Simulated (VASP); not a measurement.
# AgI (F-43m) in VASP: single point with LDA

Aim: the single point of AgI with LDA.

Program: VASP 6.6.1. These are calculated values, not measurements. Logs are shortened: lines on timing, memory, paths and dates and some standing lists are left out, and cuts for length are marked.

### 1 The cell of the first run

It takes space group F-43m (No. 216, cubic). The conventional cell has a = 6.341 Å, b = 6.341 Å, c = 6.341 Å, α = 90.00°, β = 90.00°, γ = 90.00°. Within 3.6 Å of Ag (site symmetry -43m) lie 4 I at 2.75 Å. Within 3.6 Å of I (site symmetry -43m) lie 4 Ag at 2.75 Å.

### 2 Single point, LDA, non-collinear spin, zero start, spin-orbit coupling

INCAR reads:

```
ALGO = Normal
EDIFF = 1E-6
ENCUT = 520
GGA = CA
GGA_COMPAT = False
ISIF = 2
ISMEAR = -1
LASPH = True
LCHARG = False
LMAXMIX = 4
LNONCOLLINEAR = True
LORBIT = 11
LORBMOM = True
LREAL = False
LSORBIT = True
LWAVE = False
MAGMOM = 0 0 0 0 0 0
NBANDS = 30
NELM = 150
PREC = Accurate
SIGMA = 0.05
```

KPOINTS reads:

```
k-points
0
Gamma
  6 6 6
```

POSCAR reads:

```
AgI
1.0
    0.0000000000      3.1704304400      3.1704304400
    3.1704304400      0.0000000000      3.1704304400
    3.1704304400      3.1704304400      0.0000000000
Ag I
1 1
Direct
    0.0000000000      0.0000000000      0.0000000000
    0.2500000000      0.2500000000      0.2500000000
```

Potentials or basis: VASP PAW LDA potentials, release 64 (Ag, I).

The run is started by

```console
cat potpaw_LDA.64/Ag/POTCAR potpaw_LDA.64/I/POTCAR > POTCAR
mpirun -np 1 vasp_ncl > vasp.out
```

OUTCAR:

```text
EDIFF = 1E-6
   ENCUT = 520
   GGA = CA
   ISIF = 2
   ISMEAR = -1
   LASPH = True
   LNONCOLLINEAR = True
   LORBIT = 11
   LREAL = False
   LSORBIT = True
   NELM = 150
   PREC = Accurate

 ion  position               nearest neighbor table
   1  0.000  0.000  0.000-   2 2.75   2 2.75   2 2.75   2 2.75
   2  0.250  0.250  0.250-   1 2.75   1 2.75   1 2.75   1 2.75

  LATTYP: Found a face centered cubic cell.
 ALAT       =     6.3408608800

  Lattice vectors:

 A1 = (   0.0000000000,   3.1704304400,   3.1704304400)
 A2 = (   3.1704304400,   0.0000000000,   3.1704304400)
 A3 = (   3.1704304400,   3.1704304400,   0.0000000000)

Analysis of symmetry for initial positions (statically):
=====================================================================
 Subroutine PRICEL returns:
 Original cell was already a primitive cell.

 Routine SETGRP: Setting up the symmetry group for a
 face centered cubic supercell.

 Subroutine GETGRP returns: Found 24 space group operations
 (whereof 24 operations were pure point group operations)
 out of a pool of 48 trial point group operations.

The static configuration has the point symmetry T_d .

Analysis of symmetry for dynamics (positions and initial velocities):
=====================================================================
 Subroutine PRICEL returns:
 Original cell was already a primitive cell.

 Routine SETGRP: Setting up the symmetry group for a
 face centered cubic supercell.

 Subroutine GETGRP returns: Found 24 space group operations
 (whereof 24 operations were pure point group operations)
 out of a pool of 48 trial point group operations.

The dynamic configuration has the point symmetry T_d .

Analysis of structural, dynamic, and magnetic symmetry:
=====================================================================
 Subroutine PRICEL returns:
 Original cell was already a primitive cell.

 Routine SETGRP: Setting up the symmetry group for a
 face centered cubic supercell.

 Subroutine GETGRP returns: Found 24 space group operations
 (whereof 24 operations were pure point group operations)
 out of a pool of 48 trial point group operations.

The overall configuration has the point symmetry T_d .

 Subroutine INISYM returns: Found 24 space group operations
 (whereof 24 operations are pure point group operations),
 and found     1 'primitive' translations

----------------------------------------------------------------------------------------

                                     Primitive cell

  volume of cell :      63.7360

  direct lattice vectors                    reciprocal lattice vectors
     0.000000000  3.170430440  3.170430440    -0.157707292  0.157707292  0.157707292
     3.170430440  0.000000000  3.170430440     0.157707292 -0.157707292  0.157707292
     3.170430440  3.170430440  0.000000000     0.157707292  0.157707292 -0.157707292

  length of vectors
     4.483665727  4.483665727  4.483665727     0.273157043  0.273157043  0.273157043

  position of ions in fractional coordinates (direct lattice)
     0.000000000  0.000000000  0.000000000
     0.250000000  0.250000000  0.250000000

  ion indices of the primitive-cell ions
   primitive index   ion index
                 1           1
                 2           2

----------------------------------------------------------------------------------------

 KPOINTS: k-points

Automatic generation of k-mesh.
 Grid dimensions read from file:
 generate k-points for:    6    6    6

 Generating k-lattice:

  Cartesian coordinates                     Fractional coordinates (reciprocal lattice)
    -0.026284549  0.026284549  0.026284549     0.166666667  0.000000000  0.000000000
     0.026284549 -0.026284549  0.026284549     0.000000000  0.166666667  0.000000000
     0.026284549  0.026284549 -0.026284549     0.000000000  0.000000000  0.166666667

  Length of vectors
     0.045526174  0.045526174  0.045526174

  Shift w.r.t. Gamma in fractional coordinates (k-lattice)
     0.000000000  0.000000000  0.000000000

 Subroutine IBZKPT returns following result:
 ===========================================

 Found     22 irreducible k-points:

 Following reciprocal coordinates:
            Coordinates               Weight
  0.000000  0.000000  0.000000      1.000000
  0.166667  0.000000  0.000000      4.000000
 -0.166667  0.000000  0.000000      4.000000
  0.333333  0.000000  0.000000      4.000000
 -0.333333  0.000000  0.000000      4.000000
  0.500000  0.000000  0.000000      4.000000
[... 14 lines left out ...]
 -0.333333  0.333333  0.166667     24.000000
 -0.333333  0.500000  0.166667     12.000000
   k-points           NKPTS =     22   k-points in BZ     NKDIM =     22   number of bands    NBANDS=     30
[... 25 lines left out ...]
   POTIM  = 0.5000    time-step for ionic-motion
   TEBEG  =    0.0;   TEEND  =   0.0 temperature during run
   PSTRESS=    0.0 pullay stress
   NELECT =      18.0000    total number of electrons
   NUPDOWN=      -1.0000    fix difference up-down
   EMIN   =  10.00;   EMAX   =-10.00  energy-range for DOS
   EFERMI =   0.00;   METHOD = LEGACY
   ISMEAR =    -1;   SIGMA  =   0.05  broadening in eV -4-tet -1-fermi 0-gaus
   EFERMI_NEDOS =   21; number of points for ismear=-14 and -15
   IALGO  =     38    algorithm
   IMIX   =      4    mixing-type and parameters
     AMIX     =   0.40;   BMIX     =  1.00
     AMIX_MAG =   1.60;   BMIX_MAG =  1.00
  volume/ion in A,a.u.               =      31.87       215.06
  Fermi-wavevector in a.u.,A,eV,Ry     =   1.074082  2.029721 15.696390  1.153652
  Thomas-Fermi vector in A             =   2.209900
   LORBIT       =     11    0 simple, 1 ext, 2 COOP (PROOUT), +10 PAW based schemes
   GGA     = CA    functional components
   LHFCALC =     F    Hartree Fock is set to
   AEXX    =    0.0000 exact exchange contribution
   IVDW    =     0    specifies the selected vdW correction
   LEPSILON=     F    determine dielectric tensor
   LRPA    =     F    only Hartree local field effects (RPA)
  energy-cutoff  :      520.00
  volume of cell :       63.74
 maximum number of plane-waves:      3472
 NGX is ok and might be reduce to    36
   NGX = 17   NGY = 17   NGZ = 17

 number of electron      18.0000000 magnetization       0.0000000      0.0000000      0.0000000

 number of electron      18.0000002 magnetization       0.0000000     -0.0000000      0.0000000

 number of electron      18.0000002 magnetization      -0.0000000      0.0000000     -0.0000000

 number of electron      18.0000002 magnetization      -0.0000000     -0.0000000     -0.0000000

 Free energy of the ion-electron system (eV)
  ---------------------------------------------------
  ext. energy  EPLUGINS =         0.00000000
  ---------------------------------------------------
  free energy    TOTEN  =        -6.28206624 eV

  energy without entropy =       -6.28206378  energy(sigma->0) =       -6.28206501

 E-fermi :   4.4404     XC(G=0):  -9.1769

 val. band max:        3.9936556176   @ k =   0.0000   0.0000   0.0000
 cond. band min:       4.8502940359   @ k =   0.0000   0.0000   0.0000
 fundamental gap:      0.8566384184
 Fermi energy:         4.4403809720

 k-point     1 :       0.0000    0.0000    0.0000
  band No.  band energies     occupation
      1      -9.5173      1.00000
      2      -9.5173      1.00000
      3      -1.0948      1.00000
      4      -1.0948      1.00000
      5      -0.9750      1.00000
      6      -0.9750      1.00000
[... 715 lines left out ...]
     29      15.3370      0.00000
     30      15.3906      0.00000

------------------------ aborting loop because EDIFF is reached ----------------------------------------

  FORCE on cell =-STRESS in cart. coord.  units (eV):
  Direction    XX          YY          ZZ          XY          YZ          ZX
  --------------------------------------------------------------------------------------
  -------------------------------------------------------------------------------------
  Total        0.0720861      0.0720861      0.0720861     -0.0000000     -0.0000000     -0.0000000
  in kB        1.8120815      1.8120815      1.8120815     -0.0000000     -0.0000000     -0.0000000
  external PRESSURE =       1.8120815 kB  Pullay stress =       0.0000000 kB

 VOLUME and BASIS-vectors are now :
 -----------------------------------------------------------------------------
  energy-cutoff  :      520.00
  volume of cell :       63.74
      direct lattice vectors                 reciprocal lattice vectors
     0.000000000  3.170430440  3.170430440    -0.157707292  0.157707292  0.157707292
     3.170430440  0.000000000  3.170430440     0.157707292 -0.157707292  0.157707292
     3.170430440  3.170430440  0.000000000     0.157707292  0.157707292 -0.157707292

 POSITION                                       TOTAL-FORCE (eV/Angst)
 -----------------------------------------------------------------------------------
      0.00000      0.00000      0.00000         0.000000      0.000000      0.000000
      1.58522      1.58522      1.58522        -0.000000     -0.000000     -0.000000
 -----------------------------------------------------------------------------------
    total drift:                               -0.000000     -0.000000     -0.000000

  FREE ENERGIE OF THE ION-ELECTRON SYSTEM (eV)
  ---------------------------------------------------
  free  energy   TOTEN  =        -6.2820662435 eV

  energy  without entropy=       -6.2820637837  energy(sigma->0) =       -6.28206501

 orbital moment (x)

 # of ion     p       d       tot
 ----------------------------------------
  1         0.000   0.000   0.000
  2         0.000  -0.000   0.000
 ----------------------------------------
            0.000   0.000   0.000

 orbital moment (y)

 # of ion     p       d       tot
 ----------------------------------------
  1         0.000   0.000   0.000
  2         0.000  -0.000   0.000
 ----------------------------------------
            0.000   0.000   0.000

 orbital moment (z)

 # of ion     p       d       tot
 ----------------------------------------
  1         0.000  -0.000  -0.000
  2         0.000   0.000   0.000
 ----------------------------------------
            0.000  -0.000  -0.000

 Spin-Orbit-Coupling matrix elements

 Ion:    1  E_soc:     -0.0503253
 l=   1
     0.0000000    -0.0024278    -0.0024278
    -0.0024278     0.0000000    -0.0024278
    -0.0024278    -0.0024278     0.0000000
 l=   2
     0.0000000    -0.0012363     0.0000000    -0.0012363    -0.0047234
    -0.0012363     0.0000000    -0.0035426    -0.0012363    -0.0011809
     0.0000000    -0.0035426     0.0000000    -0.0035426     0.0000000
    -0.0012363    -0.0012363    -0.0035426     0.0000000    -0.0011809
    -0.0047234    -0.0011809     0.0000000    -0.0011809     0.0000000
 l=   3
     0.0000000     0.0000000     0.0000000     0.0000000     0.0000000     0.0000000     0.0000000
     0.0000000     0.0000000     0.0000000     0.0000000     0.0000000     0.0000000     0.0000000
     0.0000000     0.0000000     0.0000000     0.0000000     0.0000000     0.0000000     0.0000000
     0.0000000     0.0000000     0.0000000     0.0000000     0.0000000     0.0000000     0.0000000
     0.0000000     0.0000000     0.0000000     0.0000000     0.0000000     0.0000000     0.0000000
     0.0000000     0.0000000     0.0000000     0.0000000     0.0000000     0.0000000     0.0000000
     0.0000000     0.0000000     0.0000000     0.0000000     0.0000000     0.0000000     0.0000000

 Ion:    2  E_soc:     -0.2737574
 l=   1
     0.0000000    -0.0454875    -0.0454875
    -0.0454875     0.0000000    -0.0454875
    -0.0454875    -0.0454875     0.0000000
 l=   2
     0.0000000    -0.0000476     0.0000000    -0.0000476    -0.0000912
    -0.0000476     0.0000000    -0.0000684    -0.0000476    -0.0000228
     0.0000000    -0.0000684     0.0000000    -0.0000684     0.0000000
    -0.0000476    -0.0000476    -0.0000684     0.0000000    -0.0000228
    -0.0000912    -0.0000228     0.0000000    -0.0000228     0.0000000
 l=   3
     0.0000000     0.0000000     0.0000000     0.0000000     0.0000000     0.0000000     0.0000000
     0.0000000     0.0000000     0.0000000     0.0000000     0.0000000     0.0000000     0.0000000
     0.0000000     0.0000000     0.0000000     0.0000000     0.0000000     0.0000000     0.0000000
     0.0000000     0.0000000     0.0000000     0.0000000     0.0000000     0.0000000     0.0000000
     0.0000000     0.0000000     0.0000000     0.0000000     0.0000000     0.0000000     0.0000000
     0.0000000     0.0000000     0.0000000     0.0000000     0.0000000     0.0000000     0.0000000
     0.0000000     0.0000000     0.0000000     0.0000000     0.0000000     0.0000000     0.0000000

 total charge

# of ion       s       p       d       tot
------------------------------------------
    1        0.342   0.273   9.275   9.890
    2        1.502   2.756   0.045   4.303
--------------------------------------------------
tot          1.844   3.029   9.319  14.192

 magnetization (x)

# of ion       s       p       d       tot
------------------------------------------
    1        0.000  -0.000   0.000   0.000
    2        0.000   0.000  -0.000  -0.000
--------------------------------------------------
tot          0.000  -0.000   0.000   0.000

 magnetization (y)

# of ion       s       p       d       tot
------------------------------------------
    1        0.000  -0.000  -0.000  -0.000
    2       -0.000   0.000  -0.000   0.000
--------------------------------------------------
tot          0.000  -0.000  -0.000  -0.000

 magnetization (z)

# of ion       s       p       d       tot
------------------------------------------
    1        0.000  -0.000  -0.000  -0.000
    2       -0.000   0.000   0.000   0.000
--------------------------------------------------
tot          0.000  -0.000  -0.000  -0.000
```

It took 1.8 min on 1 thread of Intel Xeon 6975P-C, shared host; peak memory 0.32 GiB.

What came out:

```yaml
Free_energy: -6.2821 eV
Pressure: 0.2 GPa
Net_moment: 0.00 μB per cell
Valence_electrons_inside_the_program's_atomic_spheres: Ag 9.89; I 4.30
```

Moments on the atoms (μB; x, y, z):
```
Ag  0.00 0.00 0.00
I   0.00 0.00 0.00
```
